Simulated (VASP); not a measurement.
# G0W0 gap of BAs against strain

Wanted: the deformation potential of the gap of BAs, from G0W0. The cell is of the zinc-blende type, one of the forms listed for this formula. The start is a cell from a database of measured crystal structures.

Main program and level: VASP 6.6.1; PBE; plane waves and PAW (As_GW, B_GW), in the first sound run; inputs show where later runs differ.

**1. Set-up**

Symmetry: F-43m, No. 216, cubic system. Conventional cell: a = 4.777 Å, b = 4.777 Å, c = 4.777 Å, α = 90.00°, β = 90.00°, γ = 90.00°. Nearest to As lie 4 B at 2.07 Å. Nearest to B lie 4 As at 2.07 Å. Farther neighbours are not listed.

Structure file:

```xyz
2
Lattice="0.0000 2.3885 2.3885 2.3885 0.0000 2.3885 2.3885 2.3885 0.0000" Properties=species:S:1:pos:R:3 pbc="T T T"
As    3.5827    3.5827    3.5827
B     0.0000    0.0000    0.0000
```

**2. Ground state**

The orbitals come from a self-consistent PBE run with a tight EDIFF and a narrow smearing. KPOINTS_OPT adds the bands along a path, which shows whether the mesh holds the band edges.

INCAR

```
SYSTEM = BAs
PREC = Accurate
ENCUT = 340
EDIFF = 1E-08
NELM = 100
ISMEAR = 0
SIGMA = 0.01
LREAL = .FALSE.
ALGO = Normal
GGA = PE
NBANDS = 10
LORBIT = 11
LWAVE = .TRUE.
LCHARG = .FALSE.
KPAR = 8
```

POSCAR

```
BAs
1.0
    0.0000000000      2.3885000000      2.3885000000
    2.3885000000      0.0000000000      2.3885000000
    2.3885000000      2.3885000000      0.0000000000
As B
1 1
Direct
    0.7500000000      0.7500000000      0.7500000000
    0.0000000000      0.0000000000      0.0000000000
```

KPOINTS

```
Automatic mesh
0
Gamma
6 6 6
0 0 0
```

KPOINTS_OPT

```
Line mode
12
Line-mode
Reciprocal
  0.00000000   0.00000000   0.00000000 GAMMA
  0.50000000   0.00000000   0.50000000 X

  0.50000000   0.00000000   0.50000000 X
  0.50000000   0.25000000   0.75000000 W

  0.50000000   0.25000000   0.75000000 W
  0.37500000   0.37500000   0.75000000 K

  0.37500000   0.37500000   0.75000000 K
  0.00000000   0.00000000   0.00000000 GAMMA

  0.00000000   0.00000000   0.00000000 GAMMA
  0.50000000   0.50000000   0.50000000 L

  0.50000000   0.50000000   0.50000000 L
  0.62500000   0.25000000   0.62500000 U

  0.62500000   0.25000000   0.62500000 U
  0.50000000   0.25000000   0.75000000 W

  0.50000000   0.25000000   0.75000000 W
  0.50000000   0.50000000   0.50000000 L

  0.50000000   0.50000000   0.50000000 L
  0.37500000   0.37500000   0.75000000 K

  0.62500000   0.25000000   0.62500000 U
  0.50000000   0.00000000   0.50000000 X
```

The projector-augmented-wave data sets are As_GW and B_GW (PBE family, release 64).

Launch:

```bash
mpirun -np 8 vasp_std
```

The log of the run:

```text
[banner, memory and clock lines left out]
running    8 mpi-ranks, on    1 nodes
 distrk:  each k-point on    1 cores,    8 groups
 distr:  one band on    1 cores,    1 groups

 POSCAR found type information on POSCAR AsB
 POSCAR found :  2 types and       2 ions
|                                                                             |
|           W    W    AA    RRRRR   N    N  II  N    N   GGGG   !!!           |
|           W    W   A  A   R    R  NN   N  II  NN   N  G    G  !!!           |
|           W    W  A    A  R    R  N N  N  II  N N  N  G       !!!           |
|           W WW W  AAAAAA  RRRRR   N  N N  II  N  N N  G  GGG   !            |
|           WW  WW  A    A  R   R   N   NN  II  N   NN  G    G                |
|           W    W  A    A  R    R  N    N  II  N    N   GGGG   !!!           |
|                                                                             |
|     For optimal performance we recommend to set                             |
|       NCORE = 2 up to number-of-cores-per-socket                            |
|     NCORE specifies how many cores store one orbital (NPAR=cpu/NCORE).      |
|     This setting can greatly improve the performance of VASP for DFT.       |
|     The default, NCORE=1 might be grossly inefficient on modern             |
|     multi-core architectures or massively parallel machines. Do your        |
|     Unfortunately you need to use the default for GW and RPA                |
|     calculations (for HF NCORE is supported but not extensively tested      |
|     yet).                                                                   |
|                                                                             |

 LDA part: xc-table for (Slater+PW92), standard interpolation
 POSCAR, INCAR and KPOINTS ok, starting setup
 FFT: planning ... GRIDC
 FFT: planning ... GRID_SOFT
 FFT: planning ... GRID
 WAVECAR not read
 entering main loop
       N       E                     dE             d eps       ncg     rms          rms(c)
DAV:   1     0.913930403917E+01    0.91393E+01   -0.32924E+03   320   0.572E+02
DAV:   2    -0.114425719776E+02   -0.20582E+02   -0.19954E+02   466   0.104E+02
DAV:   3    -0.120436112829E+02   -0.60104E+00   -0.59968E+00   400   0.166E+01
DAV:   4    -0.120498652068E+02   -0.62539E-02   -0.62533E-02   430   0.192E+00
DAV:   5    -0.120499627559E+02   -0.97549E-04   -0.97548E-04   420   0.162E-01    0.403E+00
DAV:   6    -0.114470251741E+02    0.60294E+00   -0.17901E+00   482   0.692E+00    0.170E+00
DAV:   7    -0.113880747739E+02    0.58950E-01   -0.17528E-01   416   0.230E+00    0.739E-01
DAV:   8    -0.113807879027E+02    0.72869E-02   -0.20084E-02   368   0.906E-01    0.773E-02
DAV:   9    -0.113811695321E+02   -0.38163E-03   -0.62901E-04   386   0.166E-01    0.416E-02
DAV:  10    -0.113813022495E+02   -0.13272E-03   -0.19833E-04   366   0.983E-02    0.867E-03
DAV:  11    -0.113813013896E+02    0.85989E-06   -0.74070E-06   386   0.157E-02    0.422E-03
DAV:  12    -0.113813019792E+02   -0.58960E-06   -0.20469E-06   360   0.997E-03    0.608E-04
DAV:  13    -0.113813019659E+02    0.13310E-07   -0.57644E-08   404   0.167E-03    0.300E-04
DAV:  14    -0.113813020964E+02   -0.13045E-06   -0.12069E-08   284   0.587E-04    0.732E-05
DAV:  15    -0.113813020800E+02    0.16347E-07   -0.13570E-09   222   0.250E-04    0.321E-05
DAV:  16    -0.113813020637E+02    0.16322E-07   -0.20341E-10   212   0.113E-04    0.532E-06
DAV:  17    -0.113813020623E+02    0.13398E-08   -0.17785E-11   214   0.386E-05
   1 F= -.11381302E+02 E0= -.11381302E+02  d E =-.493099E-57
 Start KPOINTS_OPT (optional k-point list driver)
k-point batch [1-16\120]
       N       E                     dE             ncg
DAV:   1     0.359336379113E+03   -0.25192E+04      320
DAV:   2     0.297723750915E+02   -0.32956E+03      520
DAV:   3     0.223339614335E+02   -0.74384E+01      404
DAV:   4     0.222830842862E+02   -0.50877E-01      432
DAV:   5     0.222819399874E+02   -0.11443E-02      394
DAV:   6     0.222819285413E+02   -0.11446E-04      460
DAV:   7     0.222819282128E+02   -0.32847E-06      396
DAV:   8     0.222819282009E+02   -0.11907E-07      452
DAV:   9     0.222819282009E+02   -0.54744E-10      340
[...]
k-point batch [113-120\120]
       N       E                     dE             ncg
DAV:   1     0.227200073114E+04   -0.22101E+04      160
DAV:   2     0.213914527882E+04   -0.13286E+03      272
DAV:   3     0.213686670084E+04   -0.22786E+01      226
DAV:   4     0.213686068365E+04   -0.60172E-02      208
DAV:   5     0.213686064876E+04   -0.34898E-04      258
DAV:   6     0.213686064869E+04   -0.67997E-07      224
DAV:   7     0.213686064869E+04   -0.41473E-09      236
 writing wavefunctions
```

The job ended after 2.4 s (8 MPI ranks of AMD EPYC 9R45, shared host; peak memory 0.77 GiB).

Lines that name or quote the potential files are left out of all logs, and their timing lines are given in words.

Parts of OUTCAR (step 2):

```text
ion  position               nearest neighbor table
   1  0.750  0.750  0.750-   2 2.07   2 2.07   2 2.07   2 2.07
   2  0.000  0.000  0.000-   1 2.07   1 2.07   1 2.07   1 2.07

  LATTYP: Found a face centered cubic cell.
 ALAT       =     4.7770000000

 Subroutine GETGRP returns: Found 24 space group operations
 (whereof 24 operations were pure point group operations)

The static configuration has the point symmetry T_d .

 Found     16 irreducible k-points:

   k-points           NKPTS =     16   k-points in BZ     NKDIM =     16   number of bands    NBANDS=     10

   dimension x,y,z NGX =    20 NGY =   20 NGZ =   20
   dimension x,y,z NGXF=    40 NGYF=   40 NGZF=   40

   ENCUT  =  340.0 eV  24.99 Ry    5.00 a.u.   5.08  5.08  5.08*2*pi/ulx,y,z

   NELECT =       8.0000    total number of electrons

 k-points in reciprocal lattice and weights: Automatic mesh
   0.00000000  0.00000000  0.00000000       0.005
   0.16666667  0.00000000  0.00000000       0.037
   0.33333333  0.00000000  0.00000000       0.037
   0.50000000  0.00000000  0.00000000       0.019
   0.16666667  0.16666667  0.00000000       0.028
   0.33333333  0.16666667  0.00000000       0.111
   0.50000000  0.16666667  0.00000000       0.111
  -0.33333333  0.16666667  0.00000000       0.111
  -0.16666667  0.16666667  0.00000000       0.056
[...]
-0.33333333  0.33333333  0.16666667       0.111
  -0.33333333  0.50000000  0.16666667       0.056

 average (electrostatic) potential at core
       1 -48.7402       2 -26.7438

 E-fermi :   6.2850

 k-point     1 :       0.0000    0.0000    0.0000
  band No.  band energies     occupation
      1      -9.2365      2.00000
      2       6.1743      2.00000
      3       6.1743      2.00000
      4       6.1743      2.00000
      5       9.4405      0.00000
      6       9.4405      0.00000
      7       9.4405      0.00000
      8      10.8291      0.00000
      9      15.7380      0.00000
    ...

 k-point     2 :       0.1667    0.0000    0.0000
  band No.  band energies     occupation
      1      -8.7832      2.00000
      2       3.2123      2.00000
      3       5.4914      2.00000
      4       5.4914      2.00000
      5       9.4592      0.00000
      6      10.3277      0.00000
      7      10.3277      0.00000
      8      12.8060      0.00000
      9      17.1582      0.00000
    ...

 k-point     3 :       0.3333    0.0000    0.0000
  band No.  band energies     occupation
      1      -7.5163      2.00000
      2      -0.5728      2.00000
      3       4.6567      2.00000
      4       4.6567      2.00000
      5       9.0191      0.00000
      6      10.9931      0.00000
      7      10.9931      0.00000
      8      14.8480      0.00000
      9      17.6522      0.00000
    ...

  Total        0.4972311      0.4972311      0.4972311     -0.0000000      0.0000000     -0.0000000
  in kB       29.2323110     29.2323110     29.2323110     -0.0000000      0.0000000     -0.0000000
  external PRESSURE =      29.2323110 kB  Pullay stress =       0.0000000 kB

  energy-cutoff  :      340.00
  volume of cell :       27.25
      direct lattice vectors                 reciprocal lattice vectors
     0.000000000  2.388500000  2.388500000    -0.209336404  0.209336404  0.209336404
     2.388500000  0.000000000  2.388500000     0.209336404 -0.209336404  0.209336404
     2.388500000  2.388500000  0.000000000     0.209336404  0.209336404 -0.209336404

 POSITION                                       TOTAL-FORCE (eV/Angst)
 -----------------------------------------------------------------------------------
      3.58275      3.58275      3.58275        -0.000000      0.000000      0.000000
      0.00000      0.00000      0.00000         0.000000     -0.000000     -0.000000
 -----------------------------------------------------------------------------------
    total drift:                               -0.000001     -0.000001     -0.000000

  FREE ENERGIE OF THE ION-ELECTRON SYSTEM (eV)
  ---------------------------------------------------
  free  energy   TOTEN  =       -11.3813020623 eV

  energy  without entropy=      -11.3813020623  energy(sigma->0) =      -11.38130206

 total charge
# of ion       s       p       d       tot
------------------------------------------
    1        1.150   1.627   0.088   2.865
    2        0.635   1.125   0.000   1.760
--------------------------------------------------
tot          1.785   2.752   0.088   4.625

[... 3 further parts left out ...]
```

This step gave:

```yaml
free_energy_toten: -11.38 eV
fermi_energy: 6.285 eV
pressure: 2.923 GPa
least_gap_on_mesh_and_path: 1.168 eV
least_direct_gap_on_mesh_and_path: 3.266 eV
```

The highest empty bands on the path are converged less tightly, to about 0.1 eV. Electronic bands along the path, in eV, zero at the valence-band top; v1 is the highest filled band, c1 the lowest empty one:

| point | v3 | v2 | v1 | c1 | c2 | c3 | c4 |
| --- | --- | --- | --- | --- | --- | --- | --- |
| Γ | 0.00 | 0.00 | 0.00 | 3.27 | 3.27 | 3.27 | 4.65 |
| 0.55 of the way | -4.61 | -2.94 | -2.94 | 1.52 | 4.11 | 7.87 | 7.87 |
| X | -8.54 | -4.08 | -4.08 | 1.42 | 1.43 | 11.35 | 11.35 |
| 0.45 of the way | -8.37 | -4.72 | -4.62 | 2.65 | 2.75 | 9.93 | 10.24 |
| W | -8.07 | -5.49 | -5.20 | 5.24 | 5.92 | 6.79 | 7.02 |
| 0.55 of the way | -8.11 | -5.83 | -4.20 | 3.14 | 5.61 | 8.14 | 8.69 |
| K | -8.15 | -5.96 | -3.49 | 2.03 | 5.53 | 9.20 | 9.74 |
| 0.55 of the way | -4.66 | -3.39 | -0.93 | 3.97 | 4.61 | 5.47 | 6.97 |
| Γ | 0.00 | 0.00 | 0.00 | 3.27 | 3.27 | 3.27 | 4.65 |
| 0.55 of the way | -5.46 | -1.26 | -1.26 | 2.99 | 4.72 | 4.72 | 8.16 |
| L | -8.80 | -1.82 | -1.82 | 2.67 | 4.77 | 4.77 | 8.86 |
| 0.55 of the way | -8.34 | -4.53 | -2.67 | 2.92 | 6.18 | 6.72 | 8.69 |
| U | -8.15 | -5.96 | -3.49 | 2.03 | 5.53 | 9.20 | 9.74 |
| 0.45 of the way | -8.11 | -5.83 | -4.20 | 3.14 | 5.61 | 8.14 | 8.69 |
| W | -8.07 | -5.49 | -5.20 | 5.24 | 5.92 | 6.79 | 7.02 |
| 0.45 of the way | -8.22 | -4.84 | -3.29 | 4.04 | 4.86 | 7.63 | 9.07 |
| L | -8.80 | -1.82 | -1.82 | 2.67 | 4.77 | 4.77 | 8.86 |
| 0.45 of the way | -8.47 | -3.95 | -2.47 | 3.12 | 5.58 | 6.20 | 9.01 |
| K | -8.15 | -5.96 | -3.49 | 2.03 | 5.53 | 9.20 | 9.74 |
| jump to U | -8.15 | -5.96 | -3.49 | 2.03 | 5.53 | 9.20 | 9.74 |
| 0.55 of the way | -8.45 | -4.80 | -3.96 | 1.55 | 2.58 | 10.79 | 10.87 |
| X | -8.54 | -4.08 | -4.08 | 1.42 | 1.43 | 11.35 | 11.35 |

Of the projections kept (As, B), the largest for each band there; the rest of the weight can lie on other orbitals:

| point | v3 | v2 | v1 | c1 | c2 | c3 | c4 |
| --- | --- | --- | --- | --- | --- | --- | --- |
| Γ | As 0.52 | As 0.52 | As 0.52 | As 0.68 | As 0.68 | As 0.68 | B 0.55 |
| X | B 0.59 | As 0.58 | As 0.58 | As 0.50 | As 0.63 | B 0.54 | B 0.54 |
| W | B 0.63 | As 0.66 | As 0.55 | B 0.71 | B 0.65 | As 1.00 | As 0.64 |
| K | B 0.60 | As 0.61 | As 0.57 | As 0.56 | B 0.56 | As 0.51 | As 0.53 |
| Γ | As 0.52 | As 0.52 | As 0.52 | As 0.68 | As 0.68 | As 0.68 | B 0.55 |
| L | As 0.51 | As 0.55 | As 0.55 | As 0.50 | As 0.65 | As 0.65 | B 0.76 |

The electronic bands as a text plot (rows in eV, shown from -8.0 to 4.7 only):

```
    4.4 | +                   ++  +  +           +  + ++      +
    3.9 |    +      +       +++++  ++                ++
    3.3 |+    +     +  +   +    ++++++     ++          +  +
    2.8 | +    +          +           +++++  +  +       ++ +   +
    2.3 |  ++   +  +    ++                    ++            ++
    1.8 |    +    +                                           +++
    1.2 |     ++++                                              +
    0.7 |
    0.2 |                        **
   -0.4 |*                     *** **
   -0.9 | *                   * *    *
   -1.4 |  *                 *  *  *  **
   -1.9 |  **               *  *        ****           ***
   -2.5 |   *              *   *    *       *         ** ***
   -3.0 |    *            *                * **      *      *
   -3.5 |     **        **    *      *         *    * *   *  **
   -4.0 |       ***          *              *   *    *         **
   -4.6 |    *     *   *      *                    *       *   *
   -5.1 |           ***     *                *   ** *
   -5.6 |     *      ***   * *        *       * ****        * *
   -6.2 |               *** *                  *             *
   -6.7 |      *                       *
   -7.2 |                  *
   -7.7 |       *         *
         Γ       X    W  K        Γ      L     U  W     L   K|U X
```

The cell has a gap of 1.17 eV on mesh and path and a pressure of +2.9 GPa, which holds the misfit of the given cell and coordinates with this functional, and any error of cutoff, mesh and data sets. Spin-orbit coupling is left out, which can shift or reorder these edges.

**3. Empty bands**

ALGO = Exact makes the empty bands from the converged ground state in one step. LOPTICS writes the k-derivatives of the orbitals (WAVEDER), which give the long-wavelength limit of the screening.

INCAR

```
SYSTEM = BAs
PREC = Accurate
ENCUT = 340
ISMEAR = 0
SIGMA = 0.01
LREAL = .FALSE.
GGA = PE
NBANDS = 120
ALGO = Exact
NELM = 1
LWAVE = .TRUE.
LCHARG = .FALSE.
LOPTICS = .TRUE.
NEDOS = 1000
CSHIFT = 0.1
```

POSCAR is that of step 2.

KPOINTS is that of step 2.

Launch:

```bash
mpirun -np 8 vasp_std
```

The log of the run:

```text
[banner, memory and clock lines left out]
running    8 mpi-ranks, on    1 nodes
 distrk:  each k-point on    8 cores,    1 groups
 distr:  one band on    1 cores,    8 groups

 POSCAR found type information on POSCAR AsB
 POSCAR found :  2 types and       2 ions
 [... a notice as in an earlier step ...]

 LDA part: xc-table for (Slater+PW92), standard interpolation
 found WAVECAR, reading the header
  number of bands has changed, file:    10 present:   120
  trying to continue reading WAVECAR, but it might fail
 POSCAR, INCAR and KPOINTS ok, starting setup
 FFT: planning ... GRIDC
 FFT: planning ... GRID_SOFT
 FFT: planning ... GRID
 reading WAVECAR
 random initialization beyond band           10
 the WAVECAR file was read successfully
 initial charge from wavefunction
 entering main loop
       N       E                     dE             d eps       ncg     rms          rms(c)
DIA:   1    -0.113813020635E+02   -0.11381E+02    0.00000E+00     0   0.000E+00
   1 F= -.11381302E+02 E0= -.11381302E+02  d E =-.160242E-14
 writing wavefunctions
 optical routines
 imaginary and real dielectric function
 recalculating local potential from charge density
 direction            1
 direction            2
 direction            3
```

The job ended after 2 s (8 MPI ranks; peak memory 0.68 GiB).

OUTCAR, selected parts (step 3):

```text
The static configuration has the point symmetry T_d .

 Found     16 irreducible k-points:

   k-points           NKPTS =     16   k-points in BZ     NKDIM =     16   number of bands    NBANDS=    120

   NELECT =       8.0000    total number of electrons

 E-fermi :   6.2239

  Total        0.4972372      0.4972372      0.4972372      0.0000000      0.0000000     -0.0000000
  in kB       29.2326705     29.2326705     29.2326705      0.0000000      0.0000000     -0.0000000
  external PRESSURE =      29.2326705 kB  Pullay stress =       0.0000000 kB

 POSITION                                       TOTAL-FORCE (eV/Angst)
 -----------------------------------------------------------------------------------
      3.58275      3.58275      3.58275        -0.000000     -0.000000     -0.000000
      0.00000      0.00000      0.00000         0.000000      0.000000      0.000000
 -----------------------------------------------------------------------------------
    total drift:                               -0.000001     -0.000001     -0.000000

  FREE ENERGIE OF THE ION-ELECTRON SYSTEM (eV)
  ---------------------------------------------------
  free  energy   TOTEN  =       -11.3813020635 eV

  energy  without entropy=      -11.3813020635  energy(sigma->0) =      -11.38130206

 plasma frequency squared (from intraband transitions) (eV^2)
  --------------------------------------------------------------------------------------
       0.000      -0.000      -0.000
      -0.000       0.000       0.000
      -0.000       0.000       0.000

[... 14 parts as in an earlier step ...]
```

The gap is read on the k-mesh alone, so it is an upper bound where the band edges lie off the mesh.

A gap read on the k-mesh alone can miss the band edges.

This step gave:

| Property | Result |
| --- | --- |
| gap on the k-mesh | 1.265 eV |
| least direct gap on the k-mesh | 3.266 eV |

WAVECAR now holds 120 bands for 8 electrons. Its independent-particle dielectric tensor has xx, yy, zz = 11.5, 11.5, 11.5 on this mesh, which isn't tested for convergence in mesh or bands and lacks local fields.

(Part 1 of 4 ends here.)

[Lines on the potential files, build, host, timing and source positions are cut from VASP's logs without a mark.]

[Logs are printed without paths, hosts, clocks, repeated set-up lines and the standing remarks that a program may print on its own settings, such as how far it seeks lower states.]

[Hosts, paths, dates, database ids (printed as entryN), source tags and the programs' standing remarks are cut or masked in the printed files.]

[Pressures printed for these runs are not shown converged in the cutoff: they can be off by several GPa and have the wrong sign.]

[In band tables of VASP the shares of atoms and orbitals are scaled to a sum of 1 inside the atoms' spheres.]
